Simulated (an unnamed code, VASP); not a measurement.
# Cross-check of MgTe between VASP and the unnamed code, part 2 of 2

One calculation is typed for both programs; each brings its own data sets and cutoff. How far apart do they land? The cell is taken from a series of VASP runs on this material, whose earlier steps may have relaxed, scaled or displaced it; both programs get it as it stands.

VASP 6.6.1 and the unnamed code.

So far: The structure; the unnamed code: band structure, HSE06, spin-orbit coupling.

### Step 3. VASP: band structure, HSE06, spin-orbit coupling

Level of this step: HSE06, spin-orbit coupling; plane waves and PAW (Te, Mg) (VASP).

The same cell, functional, mesh and smearing now go to VASP, with its own data sets and cutoff.

Lines of VASP's logs that name or quote its potential files are left out.

The run reads the wave functions of an earlier VASP run, which isn't shown here.

File INCAR:

```
SYSTEM = MgTe
PREC = Accurate
ENCUT = 350
EDIFF = 1E-06
NELM = 100
ISMEAR = 0
SIGMA = 0.03
LREAL = .FALSE.
ALGO = Normal
LHFCALC = .TRUE.
AEXX = 0.25
GGA = PE
HFSCREEN = 0.2
LASPH = .TRUE.
LNONCOLLINEAR = .TRUE.
MAGMOM = 0 0 0 0 0 0
NBANDS = 20
GGA_COMPAT = .FALSE.
LSORBIT = .TRUE.
PRECFOCK = Fast
LORBIT = 11
LWAVE = .FALSE.
LCHARG = .FALSE.
KPAR = 4
```

File POSCAR:

```
MgTe
1.0
    0.0000000000      3.2319988239      3.2319988239
    3.2319988239      0.0000000000      3.2319988239
    3.2319988239      3.2319988239      0.0000000000
Te Mg
1 1
Direct
    0.2500000000      0.2500000000      0.2500000000
    0.0000000000      0.0000000000      0.0000000000
```

File KPOINTS:

```
Automatic mesh
0
Gamma
4 4 4
0 0 0
```

File KPOINTS_OPT:

```
Line mode
10
Line-mode
Reciprocal
  0.00000000   0.00000000   0.00000000 GAMMA
  0.50000000   0.00000000   0.50000000 X

  0.50000000   0.00000000   0.50000000 X
  0.50000000   0.25000000   0.75000000 W

  0.50000000   0.25000000   0.75000000 W
  0.37500000   0.37500000   0.75000000 K

  0.37500000   0.37500000   0.75000000 K
  0.00000000   0.00000000   0.00000000 GAMMA

  0.00000000   0.00000000   0.00000000 GAMMA
  0.50000000   0.50000000   0.50000000 L

  0.50000000   0.50000000   0.50000000 L
  0.62500000   0.25000000   0.62500000 U

  0.62500000   0.25000000   0.62500000 U
  0.50000000   0.25000000   0.75000000 W

  0.50000000   0.25000000   0.75000000 W
  0.50000000   0.50000000   0.50000000 L

  0.50000000   0.50000000   0.50000000 L
  0.37500000   0.37500000   0.75000000 K

  0.62500000   0.25000000   0.62500000 U
  0.50000000   0.00000000   0.50000000 X
```

The projector-augmented-wave data sets are Te and Mg (PBE family, release 64).

The run is started by

```console
$ mpirun -np 4 vasp_ncl
```

Numbers of over 12 decimals in the logs are rounded to 6 here.

The log of the run:

```text
[banner, memory and clock lines left out]
running    4 mpi-ranks, on    1 nodes
 distrk:  each k-point on    1 cores,    4 groups
 distr:  one band on    1 cores,    1 groups

 POSCAR found type information on POSCAR TeMg
 POSCAR found :  2 types and       2 ions
 LDA part: xc-table for (Slater+PW92), standard interpolation
 found WAVECAR, reading the header
 POSCAR, INCAR and KPOINTS ok, starting setup
 FFT: planning ... GRIDC
 FFT: planning ... GRID_SOFT
 FFT: planning ... GRID
 reading WAVECAR
 the WAVECAR file was read successfully
 initial charge from wavefunction
 entering main loop
       N       E                     dE             d eps       ncg     rms          rms(c)
DAV:   1    -0.762824803330E+01   -0.76282E+01   -0.11875E+00   400   0.724E+00    0.104E+01
DAV:   2    -0.763713241186E+01   -0.88844E-02   -0.30838E-02   448   0.139E+00    0.688E+00
DAV:   3    -0.763637487460E+01    0.75754E-03   -0.64261E-04   488   0.173E-01    0.422E+00
DAV:   4    -0.763611080945E+01    0.26407E-03   -0.14664E-04   464   0.810E-02    0.253E+00
DAV:   5    -0.763606454347E+01    0.46266E-04   -0.58371E-05   472   0.473E-02    0.152E+00
DAV:   6    -0.763607030702E+01   -0.57635E-05   -0.14603E-05   452   0.245E-02    0.907E-01
DAV:   7    -0.763608404985E+01   -0.13743E-04   -0.51986E-06   436   0.146E-02    0.540E-01
DAV:   8    -0.763609587726E+01   -0.11827E-04   -0.21612E-06   468   0.940E-03    0.321E-01
DAV:   9    -0.763610384344E+01   -0.79662E-05   -0.94322E-07   424   0.616E-03    0.190E-01
DAV:  10    -0.763610884632E+01   -0.50029E-05   -0.43741E-07   372   0.435E-03    0.113E-01
DAV:  11    -0.763611258301E+01   -0.37367E-05   -0.27500E-07   324   0.368E-03    0.669E-02
DAV:  12    -0.763611451031E+01   -0.19273E-05   -0.12059E-07   332   0.251E-03    0.394E-02
DAV:  13    -0.763611561486E+01   -0.11046E-05   -0.59455E-08   268   0.179E-03    0.231E-02
DAV:  14    -0.763611632448E+01   -0.70962E-06   -0.29234E-08   244   0.129E-03
   1 F= -.76361163E+01 E0= -.76361163E+01  d E =-.138655E-15  mag=     0.0000     0.0000     0.0000
 Start KPOINTS_OPT (optional k-point list driver)
k-point batch [1-10\100]
       N       E                     dE             ncg
DAV:   1     0.128169771618E+03   -0.77264E+03      400
DAV:   2    -0.144278083335E+03   -0.27245E+03      536
DAV:   3    -0.172373878358E+03   -0.28096E+02      500
DAV:   4    -0.173184910458E+03   -0.81103E+00      564
DAV:   5    -0.173193257155E+03   -0.83467E-02      492
DAV:   6    -0.173193364960E+03   -0.10781E-03      564
DAV:   7    -0.173193366388E+03   -0.14275E-05      456
DAV:   8    -0.173193366415E+03   -0.26810E-07      336
[...]
k-point batch [91-100\100]
       N       E                     dE             ncg
DAV:   1     0.317353019472E+02   -0.19520E+04      400
DAV:   2    -0.200323182055E+03   -0.23206E+03      508
DAV:   3    -0.219674646129E+03   -0.19351E+02      504
DAV:   4    -0.220372833997E+03   -0.69819E+00      576
DAV:   5    -0.220379923929E+03   -0.70899E-02      488
DAV:   6    -0.220380012725E+03   -0.88796E-04      576
DAV:   7    -0.220380014073E+03   -0.13483E-05      456
DAV:   8    -0.220380014105E+03   -0.32301E-07      396
```

Parts of OUTCAR (step 3):

```text
ion  position               nearest neighbor table
   1  0.250  0.250  0.250-   2 2.80   2 2.80   2 2.80   2 2.80
   2  0.000  0.000  0.000-   1 2.80   1 2.80   1 2.80   1 2.80

  LATTYP: Found a face centered cubic cell.
 ALAT       =     6.4639976478

 Subroutine GETGRP returns: Found 24 space group operations
 (whereof 24 operations were pure point group operations)

The static configuration has the point symmetry T_d .

 Found     10 irreducible k-points:

   k-points           NKPTS =     10   k-points in BZ     NKDIM =     64   number of bands    NBANDS=     20

   dimension x,y,z NGX =    28 NGY =   28 NGZ =   28
   dimension x,y,z NGXF=    56 NGYF=   56 NGZF=   56

   ENCUT  =  350.0 eV  25.72 Ry    5.07 a.u.   6.97  6.97  6.97*2*pi/ulx,y,z

   NELECT =       8.0000    total number of electrons

 k-points in reciprocal lattice and weights: Automatic mesh
   0.00000000  0.00000000  0.00000000       0.016
   0.25000000  0.00000000  0.00000000       0.062
  -0.25000000  0.00000000  0.00000000       0.062
   0.50000000  0.00000000  0.00000000       0.062
   0.25000000  0.25000000  0.00000000       0.094
   0.50000000  0.25000000  0.00000000       0.188
   0.50000000 -0.25000000  0.00000000       0.188
  -0.25000000  0.25000000  0.00000000       0.188
   0.50000000  0.50000000  0.00000000       0.047
  -0.25000000  0.50000000  0.25000000       0.094

  exchange ACFDT corr.  =         0.00000000  see jH, gK, PRB 81, 115126

 average (electrostatic) potential at core
       1 -86.9683       2 -34.8854

 E-fermi :   1.7384

 k-point     1 :       0.0000    0.0000    0.0000
  band No.  band energies     occupation
    ...
      4       0.7438      1.00000
      5       1.5769      1.00000
      6       1.5769      1.00000
      7       1.5769      1.00000
      8       1.5769      1.00000
      9       4.4988      0.00000
     10       4.4988      0.00000
     11       7.6956      0.00000
     12       7.6956      0.00000
     13       7.6957      0.00000
    ...

 k-point     2 :       0.2500    0.0000    0.0000
  band No.  band energies     occupation
    ...
      4      -0.8543      1.00000
      5       0.8333      1.00000
      6       0.8333      1.00000
      7       1.3188      1.00000
      8       1.3189      1.00000
      9       5.5794      0.00000
     10       5.5794      0.00000
     11       8.0328      0.00000
     12       8.0328      0.00000
     13       8.0361      0.00000
    ...

 k-point     3 :      -0.2500    0.0000    0.0000
  band No.  band energies     occupation
    ...
      4      -0.8543      1.00000
      5       0.8333      1.00000
      6       0.8333      1.00000
      7       1.3188      1.00000
      8       1.3189      1.00000
      9       5.5794      0.00000
     10       5.5794      0.00000
     11       8.0328      0.00000
     12       8.0328      0.00000
     13       8.0361      0.00000
    ...

  energy-cutoff  :      350.00
  volume of cell :       67.52
      direct lattice vectors                 reciprocal lattice vectors
     0.000000000  3.231998824  3.231998824    -0.154703027  0.154703027  0.154703027
     3.231998824  0.000000000  3.231998824     0.154703027 -0.154703027  0.154703027
     3.231998824  3.231998824  0.000000000     0.154703027  0.154703027 -0.154703027

 POSITION                                       TOTAL-FORCE (eV/Angst)
 -----------------------------------------------------------------------------------
      1.61600      1.61600      1.61600         0.000000      0.000000      0.000000
      0.00000      0.00000      0.00000        -0.000000     -0.000000     -0.000000
 -----------------------------------------------------------------------------------
    total drift:                               -0.000000      0.000000     -0.000000

  FREE ENERGIE OF THE ION-ELECTRON SYSTEM (eV)
  ---------------------------------------------------
  free  energy   TOTEN  =        -7.6361163245 eV

  energy  without entropy=       -7.6361163245  energy(sigma->0) =       -7.63611632

 Spin-Orbit-Coupling matrix elements
 Ion:    1  E_soc:     -0.1695493
 Ion:    2  E_soc:     -0.0001414

 total charge
# of ion       s       p       d       tot
------------------------------------------
    1        1.297   2.320   0.010   3.627
    2        0.168   0.128   0.024   0.319
--------------------------------------------------
tot          1.465   2.448   0.033   3.946

 magnetization (x)
# of ion       s       p       d       tot
------------------------------------------
    1        0.000   0.000   0.000   0.000
    2       -0.000  -0.000  -0.000  -0.000
--------------------------------------------------
tot         -0.000  -0.000   0.000  -0.000

 magnetization (y)
# of ion       s       p       d       tot
------------------------------------------
    1        0.000   0.000   0.000   0.000
    2       -0.000  -0.000   0.000  -0.000
--------------------------------------------------
tot         -0.000   0.000   0.000  -0.000

 magnetization (z)
# of ion       s       p       d       tot
------------------------------------------
    1        0.000   0.000  -0.000   0.000
    2        0.000   0.000   0.000   0.000
--------------------------------------------------
tot          0.000   0.000  -0.000   0.000

[... 3 further parts left out ...]
```

### Step 4. Side by side

Known differences besides the potentials themselves: spin-orbit coupling enters by fully relativistic files in the unnamed code and inside the spheres in VASP; exact exchange at q = 0 is treated differently, which shows on coarse meshes; VASP keeps PBE cores, the unnamed code makes them for the functional; the data sets hold 26 valence electrons in the unnamed code (fully relativistic PAW (standard-fr) files) and 8 in VASP; the cutoff is 420 eV in the unnamed code and 350 eV in VASP; VASP takes a coarser grid for exact exchange (PRECFOCK = Fast). Total energies have different zeros and are not compared.

Both answers:

```tsv
quantity	unnamed code	VASP	difference
gap over the path points (eV)	3.013	2.922	+0.091
```

Levels at points of the path, from each program's valence-band top (eV; 6 filled, then empty):

```tsv
k (reciprocal lattice)	unnamed code	VASP
0.000 0.000 0.000	-0.91 -0.91 0.00 0.00 0.00 0.00 3.01 3.01 6.11 6.11 6.11 6.11	-0.83 -0.83 0.00 0.00 0.00 0.00 2.92 2.92 6.12 6.12 6.12 6.12
0.500 0.000 0.500	-3.64 -3.64 -1.78 -1.78 -1.35 -1.35 3.30 3.30 4.07 4.07 10.21 10.21	-3.61 -3.61 -1.75 -1.75 -1.35 -1.35 3.32 3.32 4.08 4.08 10.28 10.28
0.500 0.222 0.722	-3.41 -3.09 -2.58 -2.10 -1.79 -1.73 4.96 4.97 6.03 6.20 7.03 7.04	-3.38 -3.08 -2.53 -2.10 -1.78 -1.72 4.99 5.00 6.04 6.20 7.01 7.02
0.403 0.347 0.750	-3.48 -3.22 -2.57 -2.22 -1.36 -1.32 4.05 4.09 5.77 5.91 8.13 8.25	-3.44 -3.21 -2.53 -2.21 -1.35 -1.30 4.07 4.10 5.79 5.92 8.13 8.24
0.125 0.125 0.250	-1.93 -1.85 -0.93 -0.79 -0.25 -0.23 4.30 4.36 5.82 5.82 6.41 6.42	-1.90 -1.82 -0.90 -0.77 -0.24 -0.23 4.24 4.29 5.83 5.83 6.42 6.43
0.278 0.278 0.278	-2.71 -2.71 -0.83 -0.83 -0.30 -0.30 4.03 4.03 6.42 6.42 6.43 6.44	-2.69 -2.69 -0.79 -0.79 -0.30 -0.30 3.99 3.99 6.43 6.44 6.44 6.45
0.556 0.389 0.556	-3.67 -3.59 -1.70 -1.53 -0.87 -0.84 4.49 4.51 5.73 5.76 6.82 6.82	-3.65 -3.57 -1.67 -1.51 -0.86 -0.84 4.47 4.50 5.75 5.78 6.83 6.83
0.583 0.250 0.667	-3.46 -3.20 -2.57 -2.21 -1.44 -1.38 4.18 4.23 5.79 5.93 7.88 7.97	-3.43 -3.19 -2.53 -2.20 -1.42 -1.37 4.20 4.24 5.82 5.94 7.88 7.96
0.500 0.306 0.694	-3.42 -3.11 -2.59 -2.15 -1.59 -1.49 4.99 5.07 5.96 6.07 6.90 7.01	-3.39 -3.11 -2.54 -2.15 -1.57 -1.48 5.02 5.10 5.95 6.05 6.91 7.01
0.486 0.486 0.528	-3.81 -3.79 -1.07 -1.03 -0.52 -0.52 3.86 3.88 6.06 6.07 6.19 6.19	-3.79 -3.77 -1.03 -0.99 -0.52 -0.52 3.83 3.85 6.08 6.09 6.21 6.21
```

Among the levels compared at these points, filled levels agree within 74 meV and empty ones within 91 meV.

### Step 5. Results

```
difference in gap over the path points (band structure, HSE06, spin-orbit coupling) : 0.091 eV
```

What this shows: The difference in gap over the path points is 0.091 eV (band structure, HSE06, spin-orbit coupling), beyond the 0.08 eV picked in this series as the mark of a large difference. 1 further run of this series is not shown here. Such differences can come from data sets, numerical settings and the points named under the comparisons, not from the functional's error against experiment.

[Lines on the potential files, build, host, timing and source positions are cut from VASP's logs without a mark.]

[Logs are printed without paths, hosts, clocks, repeated set-up lines and the standing remarks that a program may print on its own settings, such as how far it seeks lower states.]

[Hosts, paths, dates, database ids (printed as entryN), source tags and the programs' standing remarks are cut or masked in the printed files.]
